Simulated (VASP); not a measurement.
# CsCdCl3 (P4/mmm) in VASP: notebook

The runs below take CsCdCl3 through single point, with r2SCAN.

Everything below comes from runs of VASP 6.6.1. Logs are shortened: lines on timing, memory, paths and dates and some standing lists are left out, and cuts for length are marked.

**1. The cell of the first run**

It takes space group P4/mmm (No. 123, tetragonal). Conventional cell: a = 4.784 Å, b = 4.784 Å, c = 5.408 Å, α = 90.00°, β = 90.00°, γ = 90.00°. Within 4.4 Å of Cs (site symmetry 4/mmm) lie 12 Cl at 3.38 to 3.61 Å and 8 Cd at 4.33 Å. Cd (site symmetry 4/mmm) has 6 Cl at 2.39 to 2.70 Å within 3.2 Å. Within 3.2 Å of Cl (site symmetry mmm) lie 2 Cd at 2.39 Å. Cl (site symmetry 4/mmm) has 2 Cd at 2.70 Å and 4 Cs at 3.38 Å and 8 Cl at 3.61 Å within 3.7 Å.

**2. Single point, r2SCAN (strain -0.080 along x and y, +0.040 along z)**

The input, POSCAR:

```
CsCdCl3
1.0
    4.7840000000      0.0000000000      0.0000000000
    0.0000000000      4.7840000000      0.0000000000
    0.0000000000      0.0000000000      5.4080000000
Cs Cd Cl
1 1 3
Direct
    0.0000000000      0.0000000000      0.0000000000
    0.5000000000      0.5000000000      0.5000000000
    0.0000000000      0.5000000000      0.5000000000
    0.5000000000      0.0000000000      0.5000000000
    0.5000000000      0.5000000000      0.0000000000
```

The input, INCAR.step1:

```
SYSTEM = CsCdCl3
ALGO = Normal ; EDIFF = 1E-4
ENCUT = 520 ; GGA = PE
ISMEAR = 0 ; LASPH = .TRUE.
LCHARG = .FALSE. ; LREAL = .FALSE.
LWAVE = .TRUE. ; NBANDS = 29
NELM = 60 ; PREC = Accurate
SIGMA = 0.05
```

The input, INCAR.step2:

```
SYSTEM = CsCdCl3
ALGO = Normal ; EDIFF = 1E-6
ENCUT = 520 ; ISIF = 2
ISMEAR = 0 ; ISTART = 1
LASPH = .TRUE. ; LCHARG = .FALSE.
LMIXTAU = .TRUE. ; LREAL = .FALSE.
LWAVE = .FALSE. ; METAGGA = R2SCAN
NBANDS = 29 ; NELM = 60
PREC = Accurate ; SIGMA = 0.05
```

The input, KPOINTS:

```
k-points
0
G
  6 6 6
  0 0 0
```

Potentials or basis: VASP PAW PBE potentials, release 64 (Cs_sv, Cd, Cl).

Command:

```
$ cat potpaw_PBE.64/Cs_sv/POTCAR potpaw_PBE.64/Cd/POTCAR potpaw_PBE.64/Cl/POTCAR > POTCAR
$ cp INCAR.step1 INCAR
$ mpirun -np 1 vasp_std > vasp.out
$ cp INCAR.step2 INCAR
$ mpirun -np 1 vasp_std > vasp.out
```

OUTCAR:

```text
SYSTEM = CsCdCl3
   EDIFF = 1E-6
   ENCUT = 520
   ISIF = 2
   ISMEAR = 0
   ISTART = 1
   LASPH = .TRUE.
   LREAL = .FALSE.
   METAGGA = R2SCAN
   NELM = 60
   PREC = Accurate

 ion  position               nearest neighbor table
   1  0.000  0.000  0.000-
   2  0.500  0.500  0.500-   3 2.39   4 2.39   4 2.39   3 2.39   5 2.70   5 2.70
   3  0.000  0.500  0.500-   2 2.39   2 2.39
   4  0.500  0.000  0.500-   2 2.39   2 2.39
   5  0.500  0.500  0.000-   2 2.70   2 2.70

  LATTYP: Found a simple tetragonal cell.
 ALAT       =     4.7840000000
 C/A-ratio  =     1.1304347826

  Lattice vectors:

 A1 = (   4.7840000000,   0.0000000000,   0.0000000000)
 A2 = (   0.0000000000,   4.7840000000,   0.0000000000)
 A3 = (   0.0000000000,   0.0000000000,   5.4080000000)

Analysis of symmetry for initial positions (statically):
=====================================================================
 Subroutine PRICEL returns:
 Original cell was already a primitive cell.

 Routine SETGRP: Setting up the symmetry group for a
 simple tetragonal supercell.

 Subroutine GETGRP returns: Found 16 space group operations
 (whereof 16 operations were pure point group operations)
 out of a pool of 16 trial point group operations.

The static configuration has the point symmetry D_4h.

Analysis of symmetry for dynamics (positions and initial velocities):
=====================================================================
 Subroutine PRICEL returns:
 Original cell was already a primitive cell.

 Routine SETGRP: Setting up the symmetry group for a
 simple tetragonal supercell.

 Subroutine GETGRP returns: Found 16 space group operations
 (whereof 16 operations were pure point group operations)
 out of a pool of 16 trial point group operations.

The dynamic configuration has the point symmetry D_4h.

 Subroutine INISYM returns: Found 16 space group operations
 (whereof 16 operations are pure point group operations),
 and found     1 'primitive' translations

----------------------------------------------------------------------------------------

                                     Primitive cell

  volume of cell :     123.7710

  direct lattice vectors                    reciprocal lattice vectors
     4.784000000  0.000000000  0.000000000     0.209030100  0.000000000  0.000000000
     0.000000000  4.784000000  0.000000000     0.000000000  0.209030100  0.000000000
     0.000000000  0.000000000  5.408000000     0.000000000  0.000000000  0.184911243
[... 92 lines left out ...]
   EDIFFG = 0.1E-04   stopping-criterion for IOM
   NSW    =      0    number of steps for IOM
   IBRION =     -1    ionic relax: 0-MD 1-quasi-New 2-CG
   NFREE  =      0    steps in history (QN), initial steepest desc. (CG)
   ISIF   =      2    stress and relaxation
   ISYM   =      2    0-nonsym 1-usesym 2-fastsym
   POTIM  = 0.5000    time-step for ionic-motion
   TEBEG  =    0.0;   TEEND  =   0.0 temperature during run
   PSTRESS=    0.0 pullay stress
   NELECT =      42.0000    total number of electrons
   NUPDOWN=      -1.0000    fix difference up-down
   EMIN   =  10.00;   EMAX   =-10.00  energy-range for DOS
   EFERMI =   0.00;   METHOD = LEGACY
   ISMEAR =     0;   SIGMA  =   0.05  broadening in eV -4-tet -1-fermi 0-gaus
   EFERMI_NEDOS =   21; number of points for ismear=-14 and -15
   IALGO  =     38    algorithm
   IMIX   =      4    mixing-type and parameters
     AMIX     =   0.40;   BMIX     =  1.00
     AMIX_MAG =   1.60;   BMIX_MAG =  1.00
  volume/ion in A,a.u.               =      24.75       167.05
  Fermi-wavevector in a.u.,A,eV,Ry     =   1.141874  2.157829 17.740319  1.303877
  Thomas-Fermi vector in A             =   2.278573
   LORBIT       =      0    0 simple, 1 ext, 2 COOP (PROOUT), +10 PAW based schemes
   METAGGA = R2SCAN    functional components
   LHFCALC =     F    Hartree Fock is set to
   AEXX    =    0.0000 exact exchange contribution
   IVDW    =     0    specifies the selected vdW correction
   LEPSILON=     F    determine dielectric tensor
   LRPA    =     F    only Hartree local field effects (RPA)
 non-spin polarized calculation
 Gauss-broadening in eV      SIGMA  =   0.05
  energy-cutoff  :      520.00
  volume of cell :      123.77
 maximum number of plane-waves:      3384
 NGX is ok and might be reduce to    36
   NGX = 17   NGY = 17   NGZ = 21

 number of electron      41.9999995 magnetization

 Free energy of the ion-electron system (eV)
  ---------------------------------------------------
  ext. energy  EPLUGINS =         0.00000000
  ---------------------------------------------------
  free energy    TOTEN  =       -71.23914239 eV

  energy without entropy =      -71.23914239  energy(sigma->0) =      -71.23914239

 E-fermi :   1.7191     XC(G=0):  -9.8185

 val. band max:        1.4901851148   @ k =   0.5000   0.5000   0.5000
 cond. band min:       3.8160233738   @ k =   0.0000   0.0000   0.0000
 fundamental gap:      2.3258382590
 Fermi energy:         1.7191456664

 k-point     1 :       0.0000    0.0000    0.0000
  band No.  band energies     occupation
      1     -18.7232      2.00000
      2     -14.3095      2.00000
      3     -13.6368      2.00000
      4     -12.9471      2.00000
      5      -6.0818      2.00000
      6      -6.0202      2.00000
[... 757 lines left out ...]
     28      10.1838      0.00000
     29      11.0938      0.00000

 [... further k-points ...]

------------------------ aborting loop because EDIFF is reached ----------------------------------------

  FORCE on cell =-STRESS in cart. coord.  units (eV):
  Direction    XX          YY          ZZ          XY          YZ          ZX
  --------------------------------------------------------------------------------------
  -------------------------------------------------------------------------------------
  Total       10.6631084     10.6631084      2.4106308      0.0000000     -0.0000000      0.0000000
  in kB      138.0306021    138.0306021     31.2048612      0.0000000     -0.0000000      0.0000000
  external PRESSURE =     102.4220218 kB  Pullay stress =       0.0000000 kB

 VOLUME and BASIS-vectors are now :
 -----------------------------------------------------------------------------
  energy-cutoff  :      520.00
  volume of cell :      123.77
      direct lattice vectors                 reciprocal lattice vectors
     4.784000000  0.000000000  0.000000000     0.209030100  0.000000000  0.000000000
     0.000000000  4.784000000  0.000000000     0.000000000  0.209030100  0.000000000
     0.000000000  0.000000000  5.408000000     0.000000000  0.000000000  0.184911243

 POSITION                                       TOTAL-FORCE (eV/Angst)
 -----------------------------------------------------------------------------------
      0.00000      0.00000      0.00000         0.000000      0.000000      0.000000
      2.39200      2.39200      2.70400         0.000000      0.000000      0.000000
      0.00000      2.39200      2.70400         0.000000      0.000000      0.000000
      2.39200      0.00000      2.70400         0.000000      0.000000      0.000000
      2.39200      2.39200      0.00000         0.000000      0.000000      0.000000
 -----------------------------------------------------------------------------------
    total drift:                                0.000000      0.000000      0.000000

  FREE ENERGIE OF THE ION-ELECTRON SYSTEM (eV)
  ---------------------------------------------------
  free  energy   TOTEN  =       -71.2391423872 eV

  energy  without entropy=      -71.2391423872  energy(sigma->0) =      -71.23914239
```

OSZICAR.step1:

```text
N       E                     dE             d eps       ncg     rms          rms(c)
DAV:   1     0.305924952926E+03    0.30592E+03   -0.20223E+04  2320   0.132E+03
DAV:   2     0.691711883737E+01   -0.29901E+03   -0.28829E+03  2896   0.284E+02
DAV:   3    -0.142198996144E+02   -0.21137E+02   -0.21069E+02  2774   0.792E+01
DAV:   4    -0.144646062795E+02   -0.24471E+00   -0.24455E+00  2993   0.951E+00
DAV:   5    -0.144679024371E+02   -0.32962E-02   -0.32960E-02  2898   0.109E+00    0.129E+01
DAV:   6    -0.135698342978E+02    0.89807E+00   -0.16578E+00  3121   0.157E+01    0.100E+01
DAV:   7    -0.134724881221E+02    0.97346E-01   -0.92222E-01  2693   0.755E+00    0.404E+00
DAV:   8    -0.134724944580E+02   -0.63359E-05   -0.26119E-01  2803   0.491E+00    0.102E+00
DAV:   9    -0.134707540815E+02    0.17404E-02   -0.29962E-02  2748   0.225E+00    0.584E-01
DAV:  10    -0.134704960948E+02    0.25799E-03   -0.47432E-03  2805   0.679E-01    0.111E-01
DAV:  11    -0.134705628576E+02   -0.66763E-04   -0.45556E-04  2806   0.188E-01
   1 F= -.13470563E+02 E0= -.13470563E+02  d E =-.866969E-12
```

Run time: 3.8 min. Hardware: 1 thread of Intel Xeon 6975P-C (Granite Rapids), shared host; peak memory 0.31 GiB.

Results:

```
Free energy            : -71.2391 eV
Pressure               : 10.2 GPa
Band gap on the k mesh : 2.33 eV (least direct gap 3.75 eV)
```

Stress tensor (GPa, compression positive):
```
13.80  0.00  0.00
 0.00 13.80  0.00
 0.00  0.00  3.12
```

Levels at points of the mesh, in eV from the valence-band top:
| k point | band 19 | band 20 | band 21 | band 22 | band 23 | band 24 |
| --- | --- | --- | --- | --- | --- | --- |
| (0.00, 0.00, 0.00) | -1.48 | -1.42 | -1.42 | 2.33 | 5.44 | 6.00 |
| (0.50, 0.00, 0.00) | -2.00 | -1.90 | -1.78 | 5.77 | 7.42 | 7.71 |
| (0.50, 0.50, 0.00) | -1.58 | -1.07 | 0.00 | 7.94 | 7.94 | 8.05 |
| (0.00, 0.00, 0.50) | -1.87 | -1.60 | -1.60 | 4.35 | 6.55 | 7.20 |
| (0.50, 0.00, 0.50) | -2.06 | -1.34 | -0.75 | 6.94 | 7.19 | 7.76 |
| (0.50, 0.50, 0.50) | -1.06 | -0.89 | 0.00 | 5.42 | 6.08 | 6.08 |

Caveat: the cell differs from its parent crystal (strain -0.080 along x and y, +0.040 along z); the stress differs along the axes, from 3 to 14 GPa; the PAW data sets were made with another functional, which shifts forces and pressure a little; spin-orbit coupling is left out, which moves the levels of the heavy elements. A k mesh can miss the band edges.

**3. Single point, r2SCAN (strain -0.080 along x and y, +0.080 along z)**

POSCAR: that of step 2 with these lines changed.

```diff
@@ -4,3 +4,3 @@
     0.0000000000      4.7840000000      0.0000000000
-    0.0000000000      0.0000000000      5.4080000000
+    0.0000000000      0.0000000000      5.6160000000
 Cs Cd Cl
```

The input, INCAR.step1:

```
PREC = Accurate ; ENCUT = 520
ISMEAR = 0 ; SIGMA = 0.05
LREAL = F ; LASPH = T
NELM = 80 ; NBANDS = 29
GGA = PE ; ALGO = Normal
EDIFF = 1E-4 ; LWAVE = T
LCHARG = F
```

The input, INCAR.step2:

```
PREC = Accurate ; ENCUT = 520
EDIFF = 1E-6 ; ISMEAR = 0
SIGMA = 0.05 ; LREAL = F
LASPH = T ; NELM = 80
ALGO = Normal ; ISIF = 2
LWAVE = F ; LCHARG = T
METAGGA = R2SCAN ; LMIXTAU = T
LELF = T ; LVHAR = T
NBANDS = 29 ; ISTART = 1
```

The input, KPOINTS:

```
Automatic mesh
0
Gamma
  6 6 6
```

Potentials or basis: VASP PAW PBE potentials, release 64 (Cs_sv, Cd, Cl).

Command:

```
$ cat potpaw_PBE.64/Cs_sv/POTCAR potpaw_PBE.64/Cd/POTCAR potpaw_PBE.64/Cl/POTCAR > POTCAR
$ cp INCAR.step1 INCAR
$ mpirun -np 1 vasp_std > vasp.out
$ cp INCAR.step2 INCAR
$ mpirun -np 1 vasp_std > vasp.out
```

OUTCAR:

```text
PREC = Accurate
   ENCUT = 520
   EDIFF = 1E-6
   ISMEAR = 0
   LREAL = F
   LASPH = T
   NELM = 80
   ISIF = 2
   METAGGA = R2SCAN
   ISTART = 1

 ion  position               nearest neighbor table
   1  0.000  0.000  0.000-
   2  0.500  0.500  0.500-   3 2.39   4 2.39   4 2.39   3 2.39   5 2.81   5 2.81
   3  0.000  0.500  0.500-   2 2.39   2 2.39
   4  0.500  0.000  0.500-   2 2.39   2 2.39
   5  0.500  0.500  0.000-   2 2.81   2 2.81
[... 972 lines left out ...]
  Direction    XX          YY          ZZ          XY          YZ          ZX
  --------------------------------------------------------------------------------------
  -------------------------------------------------------------------------------------
  Total        9.9092695      9.9092695      0.3964757      0.0000000     -0.0000000      0.0000000
  in kB      123.5215643    123.5215643      4.9421701      0.0000000     -0.0000000      0.0000000
  external PRESSURE =      83.9950996 kB  Pullay stress =       0.0000000 kB

 VOLUME and BASIS-vectors are now :
 -----------------------------------------------------------------------------
  energy-cutoff  :      520.00
  volume of cell :      128.53
      direct lattice vectors                 reciprocal lattice vectors
     4.784000000  0.000000000  0.000000000     0.209030100  0.000000000  0.000000000
     0.000000000  4.784000000  0.000000000     0.000000000  0.209030100  0.000000000
     0.000000000  0.000000000  5.616000000     0.000000000  0.000000000  0.178062678

 POSITION                                       TOTAL-FORCE (eV/Angst)
 -----------------------------------------------------------------------------------
      0.00000      0.00000      0.00000         0.000000      0.000000      0.000000
      2.39200      2.39200      2.80800         0.000000      0.000000      0.000000
      0.00000      2.39200      2.80800         0.000000      0.000000      0.000000
      2.39200      0.00000      2.80800         0.000000      0.000000      0.000000
      2.39200      2.39200      0.00000         0.000000      0.000000      0.000000
 -----------------------------------------------------------------------------------
    total drift:                                0.000000      0.000000      0.000000

  FREE ENERGIE OF THE ION-ELECTRON SYSTEM (eV)
  ---------------------------------------------------
  free  energy   TOTEN  =       -71.2920700484 eV

  energy  without entropy=      -71.2920700484  energy(sigma->0) =      -71.29207005
```

OSZICAR.step1:

```text
N       E                     dE             d eps       ncg     rms          rms(c)
DAV:   1     0.305666753488E+03    0.30567E+03   -0.20065E+04  2320   0.131E+03
DAV:   2     0.748893578296E+01   -0.29818E+03   -0.28891E+03  2889   0.281E+02
DAV:   3    -0.143524761427E+02   -0.21841E+02   -0.21772E+02  2748   0.798E+01
DAV:   4    -0.146137914706E+02   -0.26132E+00   -0.26111E+00  2965   0.974E+00
DAV:   5    -0.146174618847E+02   -0.36704E-02   -0.36702E-02  2917   0.113E+00    0.124E+01
DAV:   6    -0.136742931064E+02    0.94317E+00   -0.17233E+00  3095   0.156E+01    0.966E+00
DAV:   7    -0.135675150181E+02    0.10678E+00   -0.91822E-01  2729   0.750E+00    0.408E+00
DAV:   8    -0.135676056384E+02   -0.90620E-04   -0.26004E-01  2828   0.474E+00    0.105E+00
DAV:   9    -0.135655977689E+02    0.20079E-02   -0.28290E-02  2790   0.207E+00    0.517E-01
DAV:  10    -0.135654919562E+02    0.10581E-03   -0.42594E-03  2817   0.561E-01    0.104E-01
DAV:  11    -0.135655405064E+02   -0.48550E-04   -0.37656E-04  2667   0.169E-01
   1 F= -.13565541E+02 E0= -.13565541E+02  d E =-.505005E-19
```

Run time: 3.8 min. Hardware: 1 thread of Intel Xeon 6975P-C (Granite Rapids), shared host; peak memory 0.32 GiB.

Results:

```yaml
Free_energy: -71.2921 eV
Pressure: 8.4 GPa
Band_gap_on_the_k_mesh: 2.23 eV (least direct gap 3.58 eV)
```

Levels at points of the mesh, in eV from the valence-band top:
```tsv
k point	band 18	band 19	band 20	band 21	band 22	band 23	band 24	band 25
(0.00, 0.00, 0.00)	-1.82	-1.44	-1.35	-1.35	2.23	5.47	6.03	6.25
(0.50, 0.00, 0.00)	-2.04	-1.98	-1.81	-1.68	5.67	7.38	7.78	7.79
(0.50, 0.50, 0.00)	-1.42	-1.42	-1.02	0.00	7.79	7.86	7.90	7.90
(0.00, 0.00, 0.50)	-1.82	-1.82	-1.46	-1.46	3.93	6.38	7.14	7.98
(0.50, 0.00, 0.50)	-2.10	-1.92	-1.35	-0.90	6.69	6.91	7.61	7.95
(0.50, 0.50, 0.50)	-1.13	-1.04	-1.01	0.00	5.21	6.05	6.05	7.25
```

Caveat: the cell differs from its parent crystal (strain -0.080 along x and y, +0.080 along z); the stress differs along the axes, from 0 to 12 GPa; the PAW data sets were made with another functional, which shifts forces and pressure a little; spin-orbit coupling is left out, which moves the levels of the heavy elements.
